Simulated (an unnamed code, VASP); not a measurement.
# Cross-check of Sn between VASP and the unnamed code, part 2 of 2

One calculation is typed for both programs; each brings its own data sets. How far apart do they land? The cell is taken from a series of runs on this material, whose earlier steps may have relaxed, scaled, displaced or heated it; both programs get it as it stands.

VASP 6.6.1 and the unnamed code.

So far: Starting point; VASP: zone-centre phonons, PBEsol.

### Step 3. The unnamed code: zone-centre phonons, PBEsol

Level of this step: the unnamed code beside VASP: Kohn-Sham DFT, plane waves, PBEsol (unnamed code).

The unnamed code runs on its PAW soft_1 files.

The same cell, functional, mesh and smearing now go to the unnamed code, which takes its cutoff from its data sets.

input.yaml

```yaml
crystal:
  lattice:
    - [-0.0357055622, 3.2405871078, 3.300336088]
    - [3.2405871078, -0.0357055622, 3.300336088]
    - [3.2048815457, 3.2048815457, 0.0]
  atoms:
    - { symbol: Sn, position: [0.4980273146, 0.4980273146, 0.5019726854] }
    - { symbol: Sn, position: [0.7519726854, 0.7519726854, 0.7480273146] }
kpoints:
  mp_grid: { grid: [12, 12, 12] }
hamiltonian:
  xc: pbesol
  pseudopotentials: { kind: paw, paw: { folder: soft_1 }, xc_functional: pbe }
scf:
  occupations: { method: methfessel_paxton, width: 0.2 }
output:
  eigenvalues: true
phonons:
  method: dfpt
```

The run is started by

```console
$ dft run input.yaml --threads 4 --pin off --max-ram 10240MiB --backend cpu --events-out ev --progress --plain --runs-dir out
```

Numbers of over 12 decimals in the logs are rounded to 6 here.

Output:

```text
zone centre: on kpoints.mp_grid the ground state, and the responses unless they are solved on pairs of k-points, stand on 476 of the mesh's 1728 k-points, reduced under 2 symmetry operations, with k and −k counted as one. Each operation leaves every solved displacement unchanged or reverses it
Engine: dft, x86_64-unknown-linux-gnu
Pseudopotentials: kind: paw
Pseudopotential: Sn, paw, valence charge 14, recommended cutoff 420 eV (normal), soft_1/Sn.paw
Functional definition: PBEsol
  exchange = pbesol_x
  correlation = pbesol_c
Crystal: 2 atoms, lattice volume = 69.308 Å³
Basis set: ecut = 420 eV, 1367 PW (Γ), exchange–correlation on 64×64×64 points (8 copies of the dense FFT grid, shifted against one another)
Bands: 18, of which v1, the nominal top of the filled ones, is band 14 counted from 1 (13 counted from 0)
Symmetry: 8 space group operations
k-points: 476 of 1728 (irreducible under 2 space group operations, time reversal used)
Non-local potential: Sn, projectors of the file, l = 0: 2, l = 1: 2, l = 2: 2, l = 3: 1
PAW form: soft (Blöchl's): semilocal exchange-correlation on the pseudo side does not see the compensation charge
PAW frozen core: Sn, regenerated for the run's functional, and the local potential with it (the file was generated under x = pbe(κ = 0.804, μ = 0.219515), c = pbe(β = 0.066725))
PAW one-centre angular grid: Sn, 590 points (default); XC on 64 Gauss nodes
Initial density: superposition of atomic densities (chi_scale 0.1, normalization cell)
Initial wavefunctions: pseudopotential atomic-orbital guess
Functional: x = pbesol(κ = 0.804, μ = 0.123457), c = pbesol(β = 0.046)
SCF iter   1: F=—  HF=-11899.711546 eV  |F-HF|=—  |Δ(HF+E_count)|=         —  Δρ=2.14e-2  dr2=3.35e-1  ethr=3.10e-3  ⟨swp⟩=5.6  Hψ=45274  notcnv=0
preconditioner: auto → Kerker (q_TF=auto, 2.346 Å⁻¹)  [metal: Δε(μ)=0.044 eV  Ē_g=19.897 eV  σ=0.200 eV  W_gap=0.19  n_scr=14 (ndim 8)  ℏωp=23.6 eV  f_vac=0.006  D(μ)=0.16/eV (n_scr^D=0)]
SCF iter   2: F=—  HF=-11899.670676 eV  |F-HF|=—  |Δ(HF+E_count)|=   4.09e-2  S|Δr|=    0.00e0  Δρ=1.40e-2  dr2=1.60e-1  ethr=1.20e-3  ⟨swp⟩=1.0  Hψ=12376  notcnv=0
SCF iter   3: F=—  HF=-11899.639465 eV  |F-HF|=—  |Δ(HF+E_count)|=   3.12e-2  S|Δr|=    0.00e0  Δρ=2.58e-3  dr2=1.30e-2  ethr=5.73e-4  ⟨swp⟩=1.0  Hψ=8568  notcnv=0
SCF iter   4: F=—  HF=-11899.640083 eV  |F-HF|=—  |Δ(HF+E_count)|=   6.18e-4  S|Δr|=    0.00e0  Δρ=1.41e-3  dr2=2.72e-3  ethr=4.65e-5  ⟨swp⟩=2.0  Hψ=10350  notcnv=0
SCF iter   5: F=—  HF=-11899.641224 eV  |F-HF|=—  |Δ(HF+E_count)|=   1.14e-3  S|Δr|=    0.00e0  Δρ=2.89e-4  dr2=7.51e-5  ethr=9.72e-6  ⟨swp⟩=2.0  Hψ=10475  notcnv=0
SCF iter   6: F=—  HF=-11899.641302 eV  |F-HF|=—  |Δ(HF+E_count)|=   7.71e-5  S|Δr|=    0.00e0  Δρ=5.57e-5  dr2=1.56e-6  ethr=2.68e-7  ⟨swp⟩=2.2  Hψ=11303  notcnv=0
SCF iter   7: F=—  HF=-11899.641308 eV  |F-HF|=—  |Δ(HF+E_count)|=   6.20e-6  S|Δr|=    0.00e0  Δρ=1.01e-5  dr2=6.71e-8  ethr=5.57e-9  ⟨swp⟩=2.0  Hψ=10569  notcnv=0
SCF iter   8: F=—  HF=-11899.641308 eV  |F-HF|=—  |Δ(HF+E_count)|=   1.74e-7  S|Δr|=    0.00e0  Δρ=2.70e-6  dr2=7.92e-9  ethr=2.40e-10  ⟨swp⟩=2.9  Hψ=15563  notcnv=0
SCF iter   9: F=—  HF=-11899.641308 eV  |F-HF|=—  |Δ(HF+E_count)|=   5.67e-9  S|Δr|=    0.00e0  Δρ=9.30e-7  dr2=1.31e-9  ethr=2.83e-11  ⟨swp⟩=2.0  Hψ=10472  notcnv=0
SCF iter  10: F=—  HF=-11899.641308 eV  |F-HF|=—  |Δ(HF+E_count)|=  6.71e-10  S|Δr|=    0.00e0  Δρ=4.39e-7  dr2=2.24e-10  ethr=4.68e-12  ⟨swp⟩=2.2  Hψ=10950  notcnv=0
SCF iter  11: F=—  HF=-11899.641308 eV  |F-HF|=—  |Δ(HF+E_count)|=  1.71e-10  S|Δr|=    0.00e0  Δρ=1.04e-7  dr2=1.20e-11  ethr=1.00e-12  ⟨swp⟩=2.0  Hψ=10468  notcnv=0
SCF iter  12: F=-11899.641308 eV  HF=-11899.641308 eV  |F-HF|=7.28e-12  |Δ(HF+E_count)|=  1.46e-11  S|Δr|=    0.00e0  Δρ=5.54e-8  dr2=1.70e-12  ethr=1.00e-12  ⟨swp⟩=6.1  Hψ=38852  notcnv=0
SCF 1 converged in 12 iterations: F = -11899.641308 eV  dr2 = 1.70e-12
  greatest PAW one-centre occupation: 0.991 electrons in one spin orbital (limit 2), on the Sn atom at site 1 (counted from 0), in its partial waves of l = 2
DFPT response loops at Γ: preconditioner auto → Kerker (q_TF=auto, 2.346 Å⁻¹) (partly filled bands, converged f_vac=0.085); β = 1.00, the filter's whole step (`scf.mixing.beta` (0.50) is not read by the response loops under this deck's `scf.mixing.preconditioner`; to damp them name `kerker` or `kerker_dos`, under which they read `scf.mixing.beta`, and type it under 1.00, their step now; both keys bind the ground state too); Broyden in place of MSR1
SCF converged after 12 iterations
Stability not checked: this state was not tested for a lower state beside it, because cold or Methfessel-Paxton smearing, or corrected tetrahedra, fill the levels in a way that the test cannot read (fill_not_monotonic; see scf.lower_state_search)
Free energy (F): -11899.641308 eV
Harris-Foulkes:  -11899.641308 eV  (|F-HF|=7.28e-12)
Internal energy: -11899.641131 eV  (E = F + TS)
E sigma→0 (E₀):  -11899.641264 eV
Entropy (-TS):   -0.000177 eV (-0.089 meV/atom)
Fermi energy:    7.538548 eV
--- Per-component energies (eV) ---
  E_band       = -254.053163
  E_kinetic    = 336.989555
  E_local      = -2639.183666  (includes V_loc(G=0)·N_el)
  E_nonlocal   = 293.846629
  E_hartree    = 1281.662203
  E_xc         = -249.019691
  E_vxc        = -160.383474  (∫ρ·V_xc dr)
  E_paw        = -8592.658554  (= ΣΔE_a)
  E_vpaw       = -648.647208  (= ΣTr[D̂ρ^β])
  E_aug_tail   = 0.000578  (compensation charges beyond the density's cutoff)
  E_ewald      = -2331.847865
  E_core_change = 0.569679  (= ΣΔE_core)
  E_smearing   = -0.000177  (= −TS)
  E_closure    = -0.000000  (closes the sum)
  Σ components = -11899.641308   (vs F -11899.641308, Δ=0.00e0)
--- Band table (eV; the first three rows and the last of 476) ---
  k-point 0: bands = [... 10 lower, -2.9869, 6.7410, 7.5499, 7.5774, 7.7780, 9.6097, 9.7376, 9.7565]
  k-point 1: bands = [... 10 lower, -2.9192, 5.9655, 7.4415, 7.4806, 7.9985, 9.7928, 9.8883, 10.0606]
  k-point 2: bands = [... 10 lower, -2.7189, 4.7570, 7.1527, 7.1712, 7.9705, 10.1874, 10.2524, 10.8918]
  k-point 475: bands = [... 10 lower, -0.0078, 0.0484, 5.0835, 5.3050, 8.2456, 8.5510, 15.0918, 15.2054]
--- Phonons (Γ-DFPT): 2 representative perturbations + reference, on 476 of 1728 k-points (Σ response iterations 6) ---
  k mesh reduced under 2 symmetry operations, with k and −k counted as one. Each operation leaves every solved displacement unchanged or reverses it
  ASR residual: 1.382e-6 → 0.000e0 eV/Å²; symmetrization residual: 1.306e-9 eV/Å²
  ASR residual per site (eV/Å²): 1.38e-6 1.38e-6
  Γ frequencies (cm⁻¹): 0.00 0.00 0.00 181.89 182.33 183.95
  non-analytic LO–TO correction: not included (Born effective charges unavailable; polar crystals: no LO–TO splitting at Γ)
```

The job ended after 77 s (4 threads of Intel Xeon at 2.50GHz (Skylake/Cascade Lake), shared host; peak memory 1.8 GiB).

The column dr2 measures how far the density is from self-consistency, as an energy; F and HF (Harris–Foulkes) agree once it is small.

### Step 4. Differences

Known differences besides the potentials themselves: the cutoff is 420 eV in the unnamed code and 500 eV in VASP; the unnamed code makes its cores anew for this functional, VASP keeps those of its PBE data sets. Total energies have different zeros and are not compared.

The two programs side by side:

```csv
quantity,unnamed code,VASP,difference
optical mode 1 (cm⁻¹),181.9,182.7,-0.42 %
optical mode 2 (cm⁻¹),182.3,182.8,-0.27 %
optical mode 3 (cm⁻¹),183.9,184.0,-0.02 %
```

Modes are paired by rising frequency, not by their patterns, so a pair may set unlike modes beside each other; they are those without the splitting of longitudinal modes.

### Step 5. Outcome

* r.m.s. difference of the optical zone-centre modes, each program's sorted by frequency (zone-centre phonons, PBEsol): 0.53 cm⁻¹

**Reading.** The r.m.s. difference of the optical zone-centre modes, each program's sorted by frequency is 0.53 cm⁻¹ (zone-centre phonons, PBEsol). How closely two codes agree says nothing of how well the functional describes the real material.

[Lines on the potential files, build, host, timing and source positions are cut from VASP's logs without a mark.]

[Logs are printed without paths, hosts, clocks, repeated set-up lines and the standing remarks that a program may print on its own settings, such as how far it seeks lower states.]

[Hosts, paths, dates, database ids (printed as entryN), source tags and the programs' standing remarks are cut or masked in the printed files.]

[VASP runs that did not converge can be left out without a line of their own.]
